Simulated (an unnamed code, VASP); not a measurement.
## Cross-check of CuF2 (CuF2 monolayer) between VASP and the unnamed code

Wanted: the spread between two codes on one cell, functional and k mesh. The cell is taken from a series of runs on this material, whose earlier steps may have relaxed, scaled, displaced or heated it; both programs get it as it stands.

Method: plane waves, with VASP 6.6.1 beside it; LDA, DFT+U, in the unnamed code.

## Step 1: The structure

The cell holds 6 atoms: 2 Cu and 4 F. Cell: a = 5.279 Å, b = 7.466 Å, c = 15.000 Å, α = 90.0°, β = 90.0°, γ = 45.0°. It derives from CuF2. One layer cut from the bulk crystal, unrelaxed. Vacuum lies along c.

## Step 2: unnamed code: single point, LDA, DFT+U, pair 1

The unnamed code runs on its default PAW (the set named soft_2) files.

With cell and atoms fixed, the geometry can't cause a difference; cores, projectors, grids and the points listed under the comparison can.

Input file input.yaml:

```yaml
crystal:
  lattice:
    - [3.732798, 3.732798, 0.0]
    - [0.0, 7.465596, 0.0]
    - [0.0, 0.0, 15.0]
  atoms:
    - { symbol: Cu, position: [0.0, 0.0, 0.5], spin: 1.0 }
    - { symbol: Cu, position: [0.0, 0.5, 0.5], spin: 1.0 }
    - { symbol: F, position: [0.5, 0.75, 0.5] }
    - { symbol: F, position: [0.5, 0.25, 0.5] }
    - { symbol: F, position: [0.0, 0.25, 0.5] }
    - { symbol: F, position: [0.0, 0.75, 0.5] }
magnetization:
  spin_polarized: true
kpoints:
  mp_grid: { grid: [9, 9, 1] }
hamiltonian:
  xc: lda
  hubbard:
    sites:
      - { species: Cu, l: d, u_eff: 9.0 }
      - { site: 0, l: d, u_eff: 9.0, starting_ns: [{ spin: up, occupation_matrix: cu1_major }, { spin: down, occupation_matrix: cu1_minor }] }
      - { site: 1, l: d, u_eff: 9.0, starting_ns: [{ spin: up, occupation_matrix: cu1_major }, { spin: down, occupation_matrix: cu1_minor }] }
    projectors: ortho-atomic
    occupation_matrices:
      cu1_major:
        matrix:
          - [0.988, 0.0, 0.0, 0.0, 0.0]
          - [0.0, 0.996, 0.0, 0.0, 0.0]
          - [0.0, 0.0, 0.996, 0.0, 0.0]
          - [0.0, 0.0, 0.0, 0.992, 0.0]
          - [0.0, 0.0, 0.0, 0.0, 0.995]
      cu1_minor:
        matrix:
          - [0.987, 0.0, 0.0, 0.0, 0.0]
          - [0.0, 0.997, 0.0, 0.0, 0.0]
          - [0.0, 0.0, 0.997, 0.0, 0.0]
          - [0.0, 0.0, 0.0, 0.207, 0.0]
          - [0.0, 0.0, 0.0, 0.0, 0.996]
scf:
  occupations: { method: fermi_dirac, width: 0.05 }
output:
  eigenvalues: true
```

Command:

```bash
dft run input.yaml --threads 4 --pin off --max-ram 8192MiB --backend cpu --events-out ev --progress --plain --runs-dir out
```

Numbers of over 12 decimals in the logs are rounded to 6 here.

What it wrote:

```text
Engine: dft, aarch64-unknown-linux-gnu
Pseudopotentials: kind: paw
Pseudopotential: Cu, paw, valence charge 19, recommended cutoff 420 eV (normal), Cu.paw
Pseudopotential: F, paw, valence charge 7, recommended cutoff 420 eV (normal), F.paw
Functional definition: SPW92
  exchange = slater_x
  correlation = pw_c
Crystal: 6 atoms, lattice volume = 418.013 Å³
Basis set: ecut = 420 eV, 8171 PW (Γ)
Bands: 41, of which v1, the nominal top of the filled ones, is band 33 counted from 1 (32 counted from 0)
Symmetry: 32 space group operations
Space group: P4/mmm (ITA 123), of the structure as read, at distance tolerance 7.5e-5 Å
Magnetic group: BNS 123.339 (UNI 999), of the structure as read, at distance tolerance 7.5e-5 Å
k-points: 15 of 81
Non-local potential: Cu, projectors of the file, l = 0: 3, l = 1: 2, l = 2: 3, l = 3: 1
Non-local potential: F, projectors of the file, l = 0: 2, l = 1: 2, l = 2: 1
PAW form: soft (Blöchl's): semilocal exchange-correlation on the pseudo side does not see the compensation charge
PAW frozen core: Cu, regenerated for the run's functional, and the local potential with it (the file was generated under x = pbe(κ = 0.804, μ = 0.219515), c = pbe(β = 0.066725))
PAW frozen core: F, regenerated for the run's functional, and the local potential with it (the file was generated under x = pbe(κ = 0.804, μ = 0.219515), c = pbe(β = 0.066725))
PAW one-centre angular grid: Cu, 590 points (default); XC on 64 Gauss nodes
PAW one-centre angular grid: F, 110 points (default); XC on 64 Gauss nodes
Initial density: superposition of atomic densities (neutral atoms: chi_scale 0, normalization atom)
Starting moments: Σ|m| = 2 μB on 2 of 6 sites
Initial wavefunctions: pseudopotential atomic-orbital guess
Functional: x = slater, c = lda
SCF iter   1: F=—  HF=-16287.256333 eV  |F-HF|=—  |Δ(HF+E_count)|=         —  Δρ=4.71e-2 (↑3.95e-2 ↓4.71e-2)  dr2=2.39e1  dr2_m=5.37e-1  M=2.000 μB ∫|m|=2.102 μB  β_m=1.00  ethr=3.10e-3  ⟨swp⟩=6.8  Hψ=5113  notcnv=0
preconditioner: auto → Resta (q_TF=auto, 2.006 Å⁻¹)  ε∞=1.8  [insulator: Δε(μ)=3.306 eV  Ē_g=14.745 eV  σ=0.050 eV  W_gap=1.00  n_scr=56 (ndim 8)  ℏωp=12.8 eV  f_vac=0.769  D(μ)=0.00/eV (n_scr^D=0)  ε∞_Penn≈1.8  vacuum switching on, ρ_ref=1.6e-2 e/Å³]
spin=Collinear: Resta preconditioning applied to the charge; magnetization (m = ρ↑ − ρ↓) channel mixes plain (no charge-response kernel on spin).
SCF iter   2: F=—  HF=-16280.749679 eV  |F-HF|=—  |Δ(HF+E_count)|=    6.51e0  Δρ=1.32e-2 (↑1.32e-2 ↓1.14e-2)  dr2=2.09e0  dr2_m=1.96e-2  M=2.000 μB ∫|m|=2.087 μB  β_m=0.30  ethr=3.10e-3  ⟨swp⟩=3.6  Hψ=3043  notcnv=0  defer=93
SCF iter   3: F=—  HF=-16280.030048 eV  |F-HF|=—  |Δ(HF+E_count)|=   7.20e-1  Δρ=8.41e-3 (↑8.41e-3 ↓8.37e-3)  dr2=5.66e-1  dr2_m=2.43e-2  M=2.000 μB ∫|m|=2.080 μB  β_m=0.30  ethr=3.10e-3  ⟨swp⟩=2.4  Hψ=2015  notcnv=0  defer=87
SCF iter   4: F=—  HF=-16279.734912 eV  |F-HF|=—  |Δ(HF+E_count)|=   2.95e-1  Δρ=3.90e-3 (↑2.21e-3 ↓3.90e-3)  dr2=1.98e-2  dr2_m=2.55e-2  M=2.000 μB ∫|m|=2.074 μB  β_m=0.30  ethr=8.58e-4  ⟨swp⟩=3.0  Hψ=2173  notcnv=0  defer=81
SCF iter   5: F=—  HF=-16279.769894 eV  |F-HF|=—  |Δ(HF+E_count)|=   3.50e-2  Δρ=2.64e-3 (↑1.58e-3 ↓2.64e-3)  dr2=4.72e-3  dr2_m=1.57e-2  M=2.000 μB ∫|m|=2.074 μB  β_m=0.30  ethr=3.00e-5  ⟨swp⟩=2.1  Hψ=2235  notcnv=0  defer=78
SCF iter   6: F=—  HF=-16279.789322 eV  |F-HF|=—  |Δ(HF+E_count)|=   1.94e-2  Δρ=1.72e-3 (↑1.33e-3 ↓1.72e-3)  dr2=1.14e-3  dr2_m=8.49e-3  M=2.000 μB ∫|m|=2.074 μB  β_m=0.30  ethr=7.15e-6  ⟨swp⟩=2.0  Hψ=1341  notcnv=0  defer=78
SCF iter   7: F=—  HF=-16279.798629 eV  |F-HF|=—  |Δ(HF+E_count)|=   9.31e-3  Δρ=1.11e-3 (↑1.11e-3 ↓1.10e-3)  dr2=2.18e-5  dr2_m=4.69e-3  M=2.000 μB ∫|m|=2.074 μB  β_m=0.30  ethr=1.73e-6  ⟨swp⟩=2.4  Hψ=2166  notcnv=0  defer=78
SCF iter   8: F=—  HF=-16279.803351 eV  |F-HF|=—  |Δ(HF+E_count)|=   4.72e-3  Δρ=8.35e-4 (↑8.32e-4 ↓8.35e-4)  dr2=7.47e-6  dr2_m=2.66e-3  M=2.000 μB ∫|m|=2.074 μB  β_m=0.30  ethr=3.30e-8  ⟨swp⟩=2.0  Hψ=2188  notcnv=0  defer=78
Mixer restart at iter 8: flushing history
spin-set hold released at iteration 8 (site moments contracting): the magnetisation degrees of freedom join the quasi-Newton model from the next iteration; the mixer history was flushed
SCF iter   9: F=—  HF=-16279.805697 eV  |F-HF|=—  |Δ(HF+E_count)|=   2.35e-3  Δρ=6.34e-4 (↑6.22e-4 ↓6.34e-4)  dr2=5.38e-6  dr2_m=1.51e-3  M=2.000 μB ∫|m|=2.075 μB  β_m=0.65  ethr=1.13e-8  ⟨swp⟩=2.7  Hψ=2294  notcnv=0  defer=78
SCF iter  10: F=—  HF=-16279.808127 eV  |F-HF|=—  |Δ(HF+E_count)|=   2.43e-3  Δρ=6.11e-5 (↑6.11e-5 ↓4.92e-5)  dr2=7.38e-7  dr2_m=1.12e-5  M=2.000 μB ∫|m|=2.076 μB  β_m=0.82  ethr=8.14e-9  ⟨swp⟩=3.0  Hψ=2939  notcnv=0  defer=78
SCF iter  11: F=—  HF=-16279.808136 eV  |F-HF|=—  |Δ(HF+E_count)|=   9.73e-6  Δρ=4.72e-5 (↑1.34e-5 ↓4.72e-5)  dr2=8.02e-6  dr2_m=1.62e-6  M=2.000 μB ∫|m|=2.077 μB  β_m=0.85  ethr=1.12e-9  ⟨swp⟩=2.5  Hψ=2316  notcnv=0  defer=78
SCF iter  12: F=—  HF=-16279.808138 eV  |F-HF|=—  |Δ(HF+E_count)|=   1.28e-6  Δρ=3.12e-5 (↑2.83e-5 ↓3.12e-5)  dr2=8.15e-6  dr2_m=7.53e-8  M=2.000 μB ∫|m|=2.077 μB  β_m=0.64  ethr=1.12e-9  ⟨swp⟩=3.0  Hψ=2595  notcnv=0  defer=78
iter 13 did not close the SCF: its close was put off for the exchange–correlation potential of the local minority spin (scf_convergence_deferred on its scf_iter line)
SCF iter  13: F=-16279.808135 eV  HF=-16279.808135 eV  |F-HF|=1.74e-9  |Δ(HF+E_count)|=   3.18e-6  Δρ=1.09e-6 (↑7.98e-7 ↓1.09e-6)  dr2=6.34e-9  dr2_m=1.40e-9  M=2.000 μB ∫|m|=2.077 μB  β_m=0.82  ethr=1.52e-10  ⟨swp⟩=9.4  Hψ=5397  notcnv=0
iter 14 met the thresholds in force, and the SCF goes on: an eigenvalue changes by 2.61 meV, over its tolerance of 1.00 meV (output.eigenvalues, Limitations)
SCF iter  14: F=-16279.808135 eV  HF=-16279.808135 eV  |F-HF|=2.61e-9  |Δ(HF+E_count)|=   6.68e-9  Δρ=5.32e-7 (↑5.00e-7 ↓5.32e-7)  dr2=2.22e-9  dr2_m=1.54e-11  M=2.000 μB ∫|m|=2.077 μB  β_m=0.65  ethr=9.60e-12  ⟨swp⟩=1.0  Hψ=3252  notcnv=0
SCF iter  15: F=-16279.808135 eV  HF=-16279.808135 eV  |F-HF|=2.91e-11  |Δ(HF+E_count)|=  8.84e-10  Δρ=9.34e-8 (↑9.34e-8 ↓8.03e-8)  dr2=5.73e-11  dr2_m=8.51e-12  M=2.000 μB ∫|m|=2.077 μB  ethr=3.37e-12  ⟨swp⟩=1.0  Hψ=3282  notcnv=0
SCF 1 converged in 15 iterations: F = -16279.808135 eV  dr2 = 5.73e-11
  greatest PAW one-centre occupation: 1.000 electrons in one spin orbital (limit 2), on the Cu atom at site 1 (counted from 0), in its partial waves of l = 0
SCF converged after 15 iterations
an eigenvalue changed by more than its tolerance at an iteration that met the thresholds in force, so the SCF went on 1 time: the last check found none over its tolerance
Magnetization: 2.0000 μB (34.0000 up, 32.0000 down)
Absolute magnetization: 2.0436 μB (∫|ρ↑−ρ↓|, with the PAW one-centre terms)
Spin contamination: 0.0010 ħ² per cell (⟨S²⟩ above its minimum at these occupations)
Per-site moments (μB) at R_I (Å): [(0.810321, 0.769890), (0.810321, 0.769890), (0.075669, 0.769890), (0.075669, 0.769890), (0.075669, 0.769890), (0.075669, 0.769890)]
Free energy (F): -16279.808135 eV
Harris-Foulkes:  -16279.808135 eV  (|F-HF|=2.91e-11)
Internal energy: -16279.808134 eV  (E = F + TS)
E sigma→0 (E₀):  -16279.808135 eV
Entropy (-TS):   -0.000000 eV (-0.000 meV/atom)
Fermi energy:    -4.657303 eV
--- Per-component energies (eV) ---
  E_band       = -1978.118525
  E_kinetic    = 1405.055465
  E_local      = -41746.335897  (includes V_loc(G=0)·N_el)
  E_nonlocal   = 1081.848920
  E_hartree    = 19563.937832
  E_xc         = -482.332720
  E_vxc        = -624.715325  (∫ρ·V_xc dr)
  E_hubbard    = 1.971912  (on-site DFT+U / exact-exchange correction)
  E_vhub       = -78.415980  (the Hubbard potential's part of the band-sum identity)
  E_paw        = -3922.098411  (= ΣΔE_a)
  E_vpaw       = -1143.440156  (= ΣTr[D̂ρ^β])
  E_aug_tail   = 0.008157  (compensation charges beyond the density's cutoff)
  E_ewald      = 7816.784281
  E_core_change = 1.352327  (= ΣΔE_core)
  E_smearing   = -0.000000  (= −TS)
  E_closure    = -0.000000  (closes the sum)
  Σ components = -16279.808135   (vs F -16279.808135, Δ=0.00e0)
--- Specified on-site occupations, and those of the state reported ---
  electrons in the specified blocks: 18.3020 specified, 18.3022 found
  site 0 (l=d) ↑: largest change of an orbital's occupation 0.0003; electrons 4.9670 specified, 4.9676 found; spectral distance 0.0006
  site 1 (l=d) ↑: largest change of an orbital's occupation 0.0003; electrons 4.9670 specified, 4.9676 found; spectral distance 0.0006
  site 0 (l=d) ↓: largest change of an orbital's occupation 0.0003; electrons 4.1840 specified, 4.1835 found; spectral distance 0.0003
  site 1 (l=d) ↓: largest change of an orbital's occupation 0.0003; electrons 4.1840 specified, 4.1835 found; spectral distance 0.0003
--- Band table (eV; the first three rows and the last of 30) ---
  k-point 0 ↑: bands = [... 29 lower, -6.8442, -6.8431, -6.8431, -6.0880, -5.3914, -0.8951, 1.2772, 2.0191, ... 4 higher]
  k-point 1 ↑: bands = [... 29 lower, -6.8862, -6.8504, -6.8164, -6.1287, -5.4941, -0.7801, 1.3235, 2.0880, ... 4 higher]
  k-point 2 ↑: bands = [... 29 lower, -7.0065, -6.8691, -6.7383, -6.2694, -5.7625, -0.4564, 1.4597, 2.2943, ... 4 higher]
  k-point 14 ↓: bands = [... 29 lower, -6.6947, -6.5595, -6.5413, -3.1575, -3.0773, 1.8703, 2.0939, 2.4658, ... 4 higher]
Occupation matrices written to <dir>
```

The job ended after 11 s (4 threads of Arm Neoverse V2, shared host; peak memory 1 GiB).

In the SCF lines HF is the Harris–Foulkes energy and dr2 the Hartree energy of the density residual, in eV; the loop may stop once dr2 is under the threshold and the program's other checks hold. Hψ counts applications of the Hamiltonian.

(Continued in part 2 of 3.)

[Lines on the potential files, build, host, timing and source positions are cut from VASP's logs without a mark.]

[Logs are printed without paths, hosts, clocks, repeated set-up lines and the standing remarks that a program may print on its own settings, such as how far it seeks lower states.]

[Hosts, paths, dates, database ids (printed as entryN), source tags and the programs' standing remarks are cut or masked in the printed files.]

[VASP runs that did not converge can be left out without a line of their own.]
